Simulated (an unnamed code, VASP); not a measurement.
# Cross-check of Be15C8 (V_Be) between VASP and the unnamed code

One calculation is typed for both programs; each brings its own data sets. How far apart do they land? The cell is taken from a series of runs on this material, whose earlier steps may have relaxed, scaled, displaced or heated it; both programs get it as it stands.

Calculated with the unnamed code; plane waves, with VASP 6.6.1 beside it; HSE06.

In doubt: a hybrid run on one k-point, which bears on gaps, levels and energies.

## (1) The structure

The cell holds 23 atoms: 15 Be and 8 C. Its edges and angles: a = 6.121 Å, b = 6.121 Å, c = 6.121 Å, α = 60.0°, β = 60.0°, γ = 60.0°. It derives from Be2C (Be2C (Fm-3m)). Nearest the centre at fractional (0.378, 0.381, 0.395): Be3 at 1.53 Å, Be13 at 1.66 Å, Be7 at 1.74 Å, C21 at 1.90 Å, C23 at 1.95 Å, Be9 at 1.96 Å, C19 at 1.97 Å, Be5 at 2.12 Å. The cell carries charge −1.

Coordinates:

```
Be C
1.0
     0.00000    4.32839    4.32839
     4.32839    0.00000    4.32839
     4.32839    4.32839    0.00000
Be C
15 8
Cartesian
  0.9808 1.0151 1.4291
  5.1477 5.5663 3.6110
  3.5321 3.4563 1.7723
  5.3215 3.3450 5.6638
  2.9944 1.2966 2.8703
  7.2801 4.9963 5.0553
  5.0773 3.0885 3.4625
  3.2929 5.5485 5.0743
  1.4132 3.1115 3.2664
  5.4919 7.5414 5.4938
  3.1241 5.5701 2.8279
  5.2683 5.2999 7.7188
  3.1689 3.3290 4.9302
  7.4499 7.5699 7.1620
  5.4174 5.3818 5.5685
  4.4134 4.3206 0.4845
  6.4732 6.5499 8.0588
  2.4639 4.4292 6.0082
  4.3707 6.3906 6.5060
  0.2521 2.2246 2.4011
  2.1111 4.2997 2.2207
  6.4780 6.2907 4.3738
  4.5737 4.2926 4.4821
```

## (2) the unnamed code: single point, HSE06

The unnamed code runs on its default PAW (the set named soft_2) files.

A single point takes one fixed geometry, so differences don't come from the geometry; what else differs is listed under the comparison.

Contents of input.yaml:

```yaml
crystal:
  checkpoint: "../qm1_M1.relax.run"
  host: checkpoint
total_charge: -1
basis:
  ecutwfc: 420
  xc_grid: 2
hamiltonian:
  xc: hse06
kpoints:
  mp_grid: { grid: [1, 1, 1] }
magnetization:
  spin_polarized: true
  initial_magnetization: 1
  spin_locking: { lock_magnetization: hard }
scf:
  occupations: { method: fixed }
  max_iter: 60
output:
  forces: true
  charged_corrections:
    epsilon: 6.91
    static_epsilon: 13.71
    defect_position: [0.377571, 0.38129, 0.395434]
  eigenvalues: true
  eigenstates: { localisation: true }
  populations: true
  efg: {}
  write_density: true
  write_potential: true
  volumetric_format: npy
checkpoint:
  read: "../qm1_M1.relax.run"
  write: "../qm1_M1.hyb.run"
  compress: false
  write_wavefunctions: false
  write_every: 100000
```

The run is started by

```sh
dft run input.yaml --threads 4 --pin off --max-ram 9420MiB --backend cpu --events-out ev --progress --plain --runs-dir out
```

Numbers of over 12 decimals in the logs are rounded to 6 here.

Output:

```text
Warning: checkpoint.read: hamiltonian.xc differs: saved pbe, current hse06; the SCF iterates under this deck's functional from the saved state
crystal.checkpoint: the structure is that of <dir>, a `relax` run, at its step 29: its result, under pbe at a charge of -1 e; 23 atoms read, 0 with a starting moment; this deck's functional is hse06; crystal.structure_sha256 for this input is
exact exchange: scf.exx.singularity resolves to wigner_seitz, which cuts the screened interaction at the faces of the exchange supercell's Wigner-Seitz cell, so that each pair interacts once, at the shortest of its separations (the periodic images that this leaves out come, for a point-like exchange hole, to about 0.551 eV on a filled level). The cut falls within the interaction's reach, and what an exchange supercel [...]
Engine: dft, aarch64-unknown-linux-gnu
Pseudopotentials: kind: paw
Pseudopotential: Be, paw, valence charge 2, recommended cutoff 420 eV (normal), Be.paw
Pseudopotential: C, paw, valence charge 4, recommended cutoff 420 eV (normal), C.paw
Functional definition: HSE06
  parameter a = 0.25
  parameter omega = 0.11/bohr
  exchange = pbe_x - a*pbe_x_sr(omega) + a*exact_x_sr(omega)
  correlation = pbe_c
davidson cushion auto → on  (no smearing: the cushion is to keep the highest requested band from converging to the state above it; pin scf.eigensolver.cushion to override)
Crystal: 23 atoms, lattice volume = 162.185 Å³
Basis set: ecut = 420 eV, 3143 PW (Γ), exchange–correlation on 90×90×90 points (8 copies of the dense FFT grid, shifted against one another)
Bands: 55, of which v1, the nominal top of the filled ones, is band 32 counted from 1 (31 counted from 0)
Symmetry: 1 space group operations
Space group: P1 (ITA 1), of the structure as read, at distance tolerance 5.5e-5 Å
Magnetic group: BNS 1.1 (UNI 1), of the structure as read, at distance tolerance 5.5e-5 Å
k-points: 1
Non-local potential: Be, projectors of the file, l = 0: 2, l = 1: 2, l = 2: 1
Non-local potential: C, projectors of the file, l = 0: 2, l = 1: 2, l = 2: 1
PAW form: soft (Blöchl's): semilocal exchange-correlation on the pseudo side does not see the compensation charge
PAW frozen core: Be, regenerated for the run's functional, and the local potential with it (the file was generated under x = pbe(κ = 0.804, μ = 0.219515), c = pbe(β = 0.066725))
PAW frozen core: C, regenerated for the run's functional, and the local potential with it (the file was generated under x = pbe(κ = 0.804, μ = 0.219515), c = pbe(β = 0.066725))
PAW one-centre angular grid: Be, 110 points (default); XC on 64 Gauss nodes
PAW one-centre angular grid: C, 110 points (default); XC on 64 Gauss nodes
Initial density: read from a saved state, or passed on in memory by an earlier SCF of this step, an earlier step, the calling program or the single point that the run made first
Starting moments: Σ|m| = 1 μB on 23 of 23 sites; this step starts from the density that it was given
Initial wavefunctions: pseudopotential atomic-orbital guess
Functional: x = pbe(κ = 0.804, μ = 0.219515), c = pbe(β = 0.066725), warm-up for x = pbe(κ = 0.804, μ = 0.219515) + 0.25 (exact − pbe) at short range (hse, ω = 0.207870 Å⁻¹), c = pbe(β = 0.066725); HSE06 as pw.x's `hse` composes it (authors' and Libxc's form: `xc: wpbeh`)
iter 1 solved again at ethr=3.13e-7 eV; its pass at ethr=1.00e-1 eV (dr2=1.97e-4 eV) is discarded
SCF iter   1: F=—  HF=-3377.211868 eV  |F-HF|=—  |Δ(HF+E_count)|=         —  Δρ=7.60e-5 (↑7.60e-5 ↓7.22e-5)  dr2=2.53e-5  dr2_m=4.28e-8  M=1.000 μB ∫|m|=1.116 μB  β_m=0.30  ethr=3.13e-7  ⟨swp⟩=8.0  Hψ=1049  notcnv=0
preconditioner: auto → none  [insulator: Δε(μ)=0.785 eV  Ē_g=11.510 eV  n_scr=26 (ndim 8)  ℏωp=23.1 eV  f_vac=0.000]
SCF iter   2: F=-3377.211858 eV  HF=-3377.211862 eV  |F-HF|=4.61e-6  |Δ(HF+E_count)|=   6.23e-6  Δρ=4.74e-5 (↑4.74e-5 ↓4.53e-5)  dr2=9.21e-6  dr2_m=1.42e-8  M=1.000 μB ∫|m|=1.116 μB  ethr=4.01e-8  ⟨swp⟩=2.0  Hψ=242  notcnv=0
[...]
E_paw        = -1704.949003  (= ΣΔE_a)
  E_vpaw       = -74.005752  (= ΣTr[D̂ρ^β])
  E_aug_tail   = 0.000061  (compensation charges beyond the density's cutoff)
  E_ewald      = -1782.681156
  E_core_change = -0.266253  (= ΣΔE_core)
  E_smearing   = -0.000000  (= −TS)
  E_closure    = 0.000000  (closes the sum)
  E_deformation_potential = -18.775171  (in the stress; not in F)
  Σ components = -3379.684589   (vs F -3379.684589, Δ=0.00e0)
--- Forces (eV/Å), atoms counted from 1 ---
  atom   1  Be    -0.10431534     0.04227796    -0.10783845
  atom   2  C     -0.00560430     0.02743491     0.16140503
  atom   3  Be     0.09326644     0.13915891     0.00443190
  atom   4  Be    -0.06176684    -0.00378239    -0.07189891
  atom   5  C      0.03903805    -0.00233756    -0.14123223
  atom   6  Be     0.03795218     0.09837300     0.06783975
  atom   7  Be     0.06823094     0.06751497     0.01010919
  atom   8  C      0.13137992    -0.01894143     0.05433410
  atom   9  Be     0.05988971     0.01996014     0.02176304
  atom  10  Be     0.12080216    -0.06325377     0.02382492
  atom  11  C     -0.14148317    -0.01929975    -0.06909279
  atom  12  Be    -0.09177703     0.04447846     0.07162556
  atom  13  Be    -0.07053612    -0.03665124    -0.05330589
  atom  14  C      0.14790568    -0.06859060    -0.01379526
  atom  15  Be    -0.10203314     0.00636275    -0.10507320
[...]
atom   3  Be V_zz =    +1.436000   η = 0.6382   by run symmetry: allowed
            electrostatic potential = -244.743435 V   contact ρ = 238.029120 e/Å³   contact ρ_s (e/Å³): all electrons -0.006341, valence -0.001736
  atom   4  Be V_zz =    +1.001338   η = 0.8378   by run symmetry: allowed
            electrostatic potential = -244.016473 V   contact ρ = 237.797065 e/Å³   contact ρ_s (e/Å³): all electrons -0.008148, valence +0.007375
  atom   5  C  V_zz =    +2.987798   η = 0.5436   by run symmetry: allowed
            electrostatic potential = -417.069892 V   contact ρ = 864.534640 e/Å³   contact ρ_s (e/Å³): all electrons +0.111614, valence +0.173856
  atom   6  Be V_zz =    +1.301424   η = 0.5826   by run symmetry: allowed
            electrostatic potential = -244.193823 V   contact ρ = 237.787857 e/Å³   contact ρ_s (e/Å³): all electrons +0.002550, valence -0.001320
  atom   7  Be V_zz =    +1.105165   η = 0.4706   by run symmetry: allowed
            electrostatic potential = -243.260972 V   contact ρ = 237.637910 e/Å³   contact ρ_s (e/Å³): all electrons -0.017855, valence -0.015117
  atom   8  C  V_zz =    -0.969676   η = 0.8071   by run symmetry: allowed
            electrostatic potential = -416.701547 V   contact ρ = 863.277520 e/Å³   contact ρ_s (e/Å³): all electrons +0.202595, valence +0.366323
  atom   9  Be V_zz =    -1.412565   η = 0.8759   by run symmetry: allowed
            electrostatic potential = -244.473639 V   contact ρ = 238.156181 e/Å³   contact ρ_s (e/Å³): all electrons -0.004787, valence -0.003151
  atom  10  Be V_zz =    +1.331757   η = 0.5610   by run symmetry: allowed
            electrostatic potential = -244.520765 V   contact ρ = 238.078708 e/Å³   contact ρ_s (e/Å³): all electrons -0.019606, valence -0.008492
  atom  11  C  V_zz =    +2.260312   η = 0.4036   by run symmetry: allowed
            electrostatic potential = -416.561401 V   contact ρ = 863.601858 e/Å³   contact ρ_s (e/Å³): all electrons +0.124731, valence +0.167297
  atom  12  Be V_zz =    -0.691928   η = 0.4390   by run symmetry: allowed
            electrostatic potential = -243.390260 V   contact ρ = 237.473192 e/Å³   contact ρ_s (e/Å³): all electrons -0.037512, valence -0.029915
  atom  13  Be V_zz =    +1.139213   η = 0.1853   by run symmetry: allowed
            electrostatic potential = -244.100140 V   contact ρ = 237.626792 e/Å³   contact ρ_s (e/Å³): all electrons +0.002511, valence +0.000649
  atom  14  C  V_zz =    -1.151624   η = 0.7846   by run symmetry: allowed
            electrostatic potential = -417.191771 V   contact ρ = 863.108942 e/Å³   contact ρ_s (e/Å³): all electrons +0.032936, valence +0.080521
  atom  15  Be V_zz =    +0.673473   η = 0.9261   by run symmetry: allowed
            electrostatic potential = -243.713969 V   contact ρ = 237.517272 e/Å³   contact ρ_s (e/Å³): all electrons -0.039303, valence -0.037916
  atom  16  Be V_zz =    +1.124737   η = 0.2790   by run symmetry: allowed
            electrostatic potential = -244.168658 V   contact ρ = 237.725976 e/Å³   contact ρ_s (e/Å³): all electrons -0.003227, valence -0.002368
  atom  17  C  V_zz =    +1.694928   η = 0.5795   by run symmetry: allowed
            electrostatic potential = -416.792439 V   contact ρ = 862.688835 e/Å³   contact ρ_s (e/Å³): all electrons +0.150408, valence +0.192599
  atom  18  Be V_zz =    +0.344236   η = 0.5401   by run symmetry: allowed
            electrostatic potential = -243.416205 V   contact ρ = 237.498174 e/Å³   contact ρ_s (e/Å³): all electrons +0.002831, valence +0.001413
  atom  19  Be V_zz =    +1.398265   η = 0.3640   by run symmetry: allowed
            electrostatic potential = -243.521787 V   contact ρ = 237.688859 e/Å³   contact ρ_s (e/Å³): all electrons -0.026864, valence -0.019880
  atom  20  C  V_zz =    +1.908605   η = 0.3467   by run symmetry: allowed
            electrostatic potential = -416.927393 V   contact ρ = 863.206440 e/Å³   contact ρ_s (e/Å³): all electrons +0.023310, valence +0.067974
  atom  21  Be V_zz =    +1.022971   η = 0.8190   by run symmetry: allowed
            electrostatic potential = -244.085615 V   contact ρ = 237.781230 e/Å³   contact ρ_s (e/Å³): all electrons -0.027054, valence -0.027663
  atom  22  Be V_zz =    -0.340701   η = 0.4672   by run symmetry: allowed
            electrostatic potential = -244.701405 V   contact ρ = 237.447361 e/Å³   contact ρ_s (e/Å³): all electrons -0.025287, valence -0.027236
  atom  23  C  V_zz =    -2.176890   η = 0.9188   by run symmetry: allowed
            electrostatic potential = -417.253565 V   contact ρ = 863.967959 e/Å³   contact ρ_s (e/Å³): all electrons +0.082335, valence +0.214614
--- Charged-cell corrections in eV (Makov–Payne, q = -1.000 e, ε = 6.910 of the electrons, 13.710 with the ions) ---
  F (periodic)     = -3379.684589  (uncorrected; the corrections below are reported, never added to it)
  E_corr1          = +0.551840  (monopole, q²α_M/2εL)
  F Makov-Payne    = n/a  (the rows are of the electrons' constant alone; dft place-levels tells what screens the charge)
  no potential alignment in this run, which stands beside a crystal: run the host's input off dft write-host-input, and read the two finished runs by dft place-levels (neither reads a slab, a wire or a sheet, whose cell leaves a vacuum)
--- Band table (eV) ---
  k-point 0 ↑: bands = [... 28 lower, 7.0750, 7.3778, 7.6079, 8.0004, 10.4835, 11.1909, 11.9690, 13.6241, ... 19 higher]
  k-point 0 ↓: bands = [... 28 lower, 7.2147, 7.5883, 7.7091, 9.3066, 10.5776, 11.2404, 12.0966, 13.6645, ... 19 higher]
--- Löwdin populations: 23 sites ---
  site symbol       q [e]    m [muB]
     0     Be      0.5426    -0.0044
     1      C      6.2682     0.0874
     2     Be      0.5366    -0.0011
     3     Be      0.5119     0.0013
     4      C      6.2092     0.0989
     5     Be      0.5138    -0.0029
     6     Be      0.5531    -0.0030
     7      C      6.2550     0.2698
     8     Be      0.5405    -0.0032
     9     Be      0.5401    -0.0018
    10      C      6.2571     0.0743
    11     Be      0.5721     0.0000
    12     Be      0.5197    -0.0029
    13      C      6.3495     0.0754
    14     Be      0.5074    -0.0044
    15     Be      0.5177    -0.0026
    16      C      6.3475     0.0678
    17     Be      0.5622    -0.0019
    18     Be      0.5146    -0.0015
    19      C      6.3398     0.0628
    20     Be      0.5452    -0.0039
    21     Be      0.4916    -0.0029
    22      C      6.2931     0.2084
  spilling = 0.074788 (of n_electrons = 63.000000)
```

Elapsed: 12 s, on 4 threads of Arm Neoverse V1, shared host; peak memory 0.52 GiB.

[end of part 1 of 2]

[Lines on the potential files, build, host, timing and source positions are cut from VASP's logs without a mark.]

[Logs are printed without paths, hosts, clocks, repeated set-up lines and the standing remarks that a program may print on its own settings, such as how far it seeks lower states.]

[Hosts, paths, dates, database ids (printed as entryN), source tags and the programs' standing remarks are cut or masked in the printed files.]

[VASP runs that did not converge can be left out without a line of their own.]
